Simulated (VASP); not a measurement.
# Cs (Im-3m) in VASP: notebook

The runs below take Cs through single point, relaxation of cell and atoms, with BLYP+D3(BJ).

All numbers are computed with VASP 6.6.1; they aren't measurements. Logs are shortened: lines on timing, memory, paths and dates and some standing lists are left out, and cuts for length are marked.

## 1. Starting point

The structure is cubic, space group Im-3m (No. 229). The conventional cell has a = 5.941 Å, b = 5.941 Å, c = 5.941 Å, α = 90.00°, β = 90.00°, γ = 90.00°.

## 2. Single point, BLYP+D3(BJ)

The input, INCAR:

```
SYSTEM = Cs
  AGGAC = 1.0
  AGGAX = 1.0
  ALDAC = 0.0
  ALDAX = 1.0
  ALGO = Normal
  EDIFF = 1E-7
  ENCUT = 520
  GGA = B5
  ISIF = 2
  ISMEAR = 0
  IVDW = 12
  LASPH = .TRUE.
  LCHARG = .FALSE.
  LREAL = .FALSE.
  LWAVE = .FALSE.
  NBANDS = 10
  NELM = 80
  PREC = Accurate
  SIGMA = 0.1
  VDW_A1 = 0.4298
  VDW_A2 = 4.2359
  VDW_S6 = 1.0
  VDW_S8 = 2.6996
```

The input, KPOINTS:

```
k-points
0
G
  8 8 8
  0 0 0
```

The input, POSCAR:

```
Cs
1.0
   -2.9704076710      2.9704076710      2.9704076710
    2.9704076710     -2.9704076710      2.9704076710
    2.9704076710      2.9704076710     -2.9704076710
Cs
1
Direct
    0.0000000000      0.0000000000      0.0000000000
```

Potentials or basis: VASP PAW PBE potentials, release 64 (Cs_sv).

Started as:

```bash
$ cat potpaw_PBE.64/Cs_sv/POTCAR > POTCAR
$ mpirun -np 1 vasp_std > vasp.out
```

OUTCAR:

```text
SYSTEM = Cs
   EDIFF = 1E-7
   ENCUT = 520
   GGA = B5
   ISIF = 2
   ISMEAR = 0
   IVDW = 12
   LASPH = .TRUE.
   LREAL = .FALSE.
   NELM = 80
   PREC = Accurate
 IVDW          = 12

 ion  position               nearest neighbor table
   1  0.000  0.000  0.000-

  LATTYP: Found a body centered cubic cell.
 ALAT       =     5.9408153420

  Lattice vectors:

 A1 = (  -2.9704076710,   2.9704076710,   2.9704076710)
 A2 = (   2.9704076710,  -2.9704076710,   2.9704076710)
 A3 = (   2.9704076710,   2.9704076710,  -2.9704076710)

Analysis of symmetry for initial positions (statically):
=====================================================================
 Subroutine PRICEL returns:
 Original cell was already a primitive cell.

 Routine SETGRP: Setting up the symmetry group for a
 body centered cubic supercell.

 Subroutine GETGRP returns: Found 48 space group operations
[... 9 lines left out ...]

 Routine SETGRP: Setting up the symmetry group for a
 body centered cubic supercell.

 Subroutine GETGRP returns: Found 48 space group operations
[... 11 lines left out ...]
                                     Primitive cell

  volume of cell :     104.8355

  direct lattice vectors                    reciprocal lattice vectors
    -2.970407671  2.970407671  2.970407671     0.000000000  0.168327063  0.168327063
     2.970407671 -2.970407671  2.970407671     0.168327063  0.000000000  0.168327063
     2.970407671  2.970407671 -2.970407671     0.168327063  0.168327063  0.000000000

  length of vectors
     5.144897005  5.144897005  5.144897005     0.238050416  0.238050416  0.238050416

  position of ions in fractional coordinates (direct lattice)
     0.000000000  0.000000000  0.000000000

  ion indices of the primitive-cell ions
   primitive index   ion index
                 1           1

----------------------------------------------------------------------------------------

 KPOINTS: k-points

Automatic generation of k-mesh.
 Grid dimensions read from file:
 generate k-points for:    8    8    8

 Generating k-lattice:

  Cartesian coordinates                     Fractional coordinates (reciprocal lattice)
     0.000000000  0.021040883  0.021040883     0.125000000  0.000000000  0.000000000
     0.021040883  0.000000000  0.021040883     0.000000000  0.125000000  0.000000000
     0.021040883  0.021040883  0.000000000     0.000000000  0.000000000  0.125000000

  Length of vectors
[... 57 lines left out ...]
   EDIFFG = 0.1E-05   stopping-criterion for IOM
   NSW    =      0    number of steps for IOM
   IBRION =     -1    ionic relax: 0-MD 1-quasi-New 2-CG
   NFREE  =      0    steps in history (QN), initial steepest desc. (CG)
   ISIF   =      2    stress and relaxation
   ISYM   =      2    0-nonsym 1-usesym 2-fastsym
   POTIM  = 0.5000    time-step for ionic-motion
   TEBEG  =    0.0;   TEEND  =   0.0 temperature during run
   PSTRESS=    0.0 pullay stress
   NELECT =       9.0000    total number of electrons
   NUPDOWN=      -1.0000    fix difference up-down
   EMIN   =  10.00;   EMAX   =-10.00  energy-range for DOS
   EFERMI =   0.00;   METHOD = LEGACY
   ISMEAR =     0;   SIGMA  =   0.10  broadening in eV -4-tet -1-fermi 0-gaus
   EFERMI_NEDOS =   21; number of points for ismear=-14 and -15
   IALGO  =     38    algorithm
   IMIX   =      4    mixing-type and parameters
     AMIX     =   0.40;   BMIX     =  1.00
     AMIX_MAG =   1.60;   BMIX_MAG =  1.00
  volume/ion in A,a.u.               =     104.84       707.46
  Fermi-wavevector in a.u.,A,eV,Ry     =   0.722192  1.364746  7.096281  0.521562
  Thomas-Fermi vector in A             =   1.812093
   LORBIT       =      0    0 simple, 1 ext, 2 COOP (PROOUT), +10 PAW based schemes
   GGA     = B5    functional components
   LHFCALC =     F    Hartree Fock is set to
   AEXX    =    0.0000 exact exchange contribution
   IVDW    =    12    specifies the selected vdW correction
   LEPSILON=     F    determine dielectric tensor
   LRPA    =     F    only Hartree local field effects (RPA)
 non-spin polarized calculation
 Gauss-broadening in eV      SIGMA  =   0.10
  energy-cutoff  :      520.00
  volume of cell :      104.84
 maximum number of plane-waves:      2899
 NGX is ok and might be reduce to    40
   NGX = 19   NGY = 19   NGZ = 19

 number of electron       9.0000000 magnetization

 Free energy of the ion-electron system (eV)
  ---------------------------------------------------
  ext. energy  EPLUGINS =         0.00000000
  ---------------------------------------------------
  free energy    TOTEN  =        -0.49945057 eV

  energy without entropy =       -0.48931126  energy(sigma->0) =       -0.49438091

 E-fermi :   1.1490     XC(G=0):  -5.2286

 val. band max:        1.1453297393   @ k =   0.3750   0.1250   0.0000
 cond. band min:       1.1972962129   @ k =   0.2500   0.2500   0.0000
 fundamental gap:      0.0519664736
 Fermi energy:         1.1489897608

 k-point     1 :       0.0000    0.0000    0.0000
  band No.  band energies     occupation
      1     -22.7750      2.00000
      2      -9.5434      2.00000
      3      -9.5434      2.00000
      4      -9.5434      2.00000
      5      -0.6132      2.00000
      6       3.4772      0.00000
      7       3.4772      0.00000
      8       3.4772      0.00000
      9       4.4269      0.00000
     10       4.4269      0.00000
[... 287 lines left out ...]
 k-point    24 :      -0.3750    0.3750    0.2500
  band No.  band energies     occupation
      1     -22.7616      2.00000
      2      -9.6840      2.00000
      3      -9.6320      2.00000
      4      -9.6137      2.00000
      5       1.3158      0.01831
      6       2.1916      0.00000
      7       3.3349      0.00000
      8       3.3793      0.00000
      9       4.2461      0.00000
     10       4.9251      0.00000

 [... further k-points ...]

------------------------ aborting loop because EDIFF is reached ----------------------------------------

 Edisp (eV)   -0.25620

 E8    (eV) :    -0.2152

  FORCE on cell =-STRESS in cart. coord.  units (eV):
  Direction    XX          YY          ZZ          XY          YZ          ZX
  --------------------------------------------------------------------------------------
  -------------------------------------------------------------------------------------
  Total       0.00519     0.00519     0.00519    -0.00000    -0.00000     0.00000
  in kB       0.07938     0.07938     0.07938    -0.00000    -0.00000     0.00000
  external pressure =        0.08 kB  Pullay stress =        0.00 kB

 VOLUME and BASIS-vectors are now :
 -----------------------------------------------------------------------------
  energy-cutoff  :      520.00
  volume of cell :      104.84
      direct lattice vectors                 reciprocal lattice vectors
    -2.970407671  2.970407671  2.970407671     0.000000000  0.168327063  0.168327063
     2.970407671 -2.970407671  2.970407671     0.168327063  0.000000000  0.168327063
     2.970407671  2.970407671 -2.970407671     0.168327063  0.168327063  0.000000000

 POSITION                                       TOTAL-FORCE (eV/Angst)
 -----------------------------------------------------------------------------------
      0.00000      0.00000      0.00000         0.000000      0.000000     -0.000000
 -----------------------------------------------------------------------------------
    total drift:                               -0.000000      0.000000     -0.000000

  FREE ENERGIE OF THE ION-ELECTRON SYSTEM (eV)
  ---------------------------------------------------
  free  energy   TOTEN  =        -0.7556506308 eV

  energy  without entropy=       -0.7455113226  energy(sigma->0) =       -0.75058098
```

OSZICAR:

```text
N       E                     dE             d eps       ncg     rms          rms(c)
DAV:   1     0.502200035811E+02    0.50220E+02   -0.29609E+03   580   0.639E+02
DAV:   2     0.451306291236E+01   -0.45707E+02   -0.44192E+02   734   0.108E+02
DAV:   3    -0.433626130926E+00   -0.49467E+01   -0.49417E+01   680   0.407E+01
DAV:   4    -0.504230355233E+00   -0.70604E-01   -0.70586E-01   698   0.570E+00
DAV:   5    -0.504604298584E+00   -0.37394E-03   -0.37394E-03   788   0.379E-01    0.257E-01
DAV:   6    -0.500775837321E+00    0.38285E-02   -0.47025E-03   708   0.318E-01    0.134E-01
DAV:   7    -0.499399633213E+00    0.13762E-02   -0.45575E-03   710   0.311E-01    0.435E-02
DAV:   8    -0.499433398350E+00   -0.33765E-04   -0.14410E-04   640   0.599E-02    0.796E-03
DAV:   9    -0.499444921241E+00   -0.11523E-04   -0.14079E-05   670   0.127E-02    0.360E-03
DAV:  10    -0.499449817159E+00   -0.48959E-05   -0.13864E-05   620   0.117E-02    0.999E-04
DAV:  11    -0.499450520338E+00   -0.70318E-06   -0.27843E-06   644   0.589E-03    0.423E-04
DAV:  12    -0.499450566239E+00   -0.45900E-07   -0.42751E-08   618   0.101E-03
   1 F= -.75565063E+00 E0= -.75058098E+00  d E =-.101393E-01
```

stdout:

```text
POSCAR found type information on POSCAR Cs
 POSCAR found :  1 types and       1 ions
 scaLAPACK will be used
 -----------------------------------------------------------------------------
|                                                                             |
|                                                                             |
|     You enforced a specific xc type in the INCAR file but a different       |
|     I HOPE YOU KNOW WHAT YOU ARE DOING!                                     |
|                                                                             |
 -----------------------------------------------------------------------------

 LDA part: xc-table for (Slater(with rela. corr.)+VWN5), standard interpolation
 POSCAR, INCAR and KPOINTS ok, starting setup
 FFT: planning ... GRIDC
 FFT: planning ... GRID_SOFT
 FFT: planning ... GRID
 WAVECAR not read
 entering main loop
```

It took 24 s on 1 thread of Intel Xeon 6975P-C (Granite Rapids), shared host; peak memory 0.23 GiB.

Results:

| Property | Result |
| --- | --- |
| Free energy | -0.7557 eV |
| Pressure | 0.0 GPa |
| Band gap on the k mesh | none (metal or under the smearing width) |
| Dispersion energy per atom | -0.256 eV |

Levels at points of the mesh, in eV from the Fermi level:
| k point | band 3 | band 4 | band 5 | band 6 | band 7 | band 8 |
| --- | --- | --- | --- | --- | --- | --- |
| (0.00, 0.00, 0.00) | -10.69 | -10.69 | -1.76 | 2.33 | 2.33 | 2.33 |
| (0.50, 0.00, 0.00) | -10.75 | -10.69 | -0.05 | 1.11 | 1.49 | 3.10 |
| (0.50, 0.50, 0.50) | -10.83 | -10.83 | 0.55 | 0.55 | 3.30 | 3.30 |

Caveat: the PAW data sets were made with another functional, which shifts forces and pressure a little; pairwise dispersion overbinds metals, which lowers pressure and volume. Spin-orbit coupling is left out, which matters for the levels of Cs.

(Part 1 of 2 ends here.)
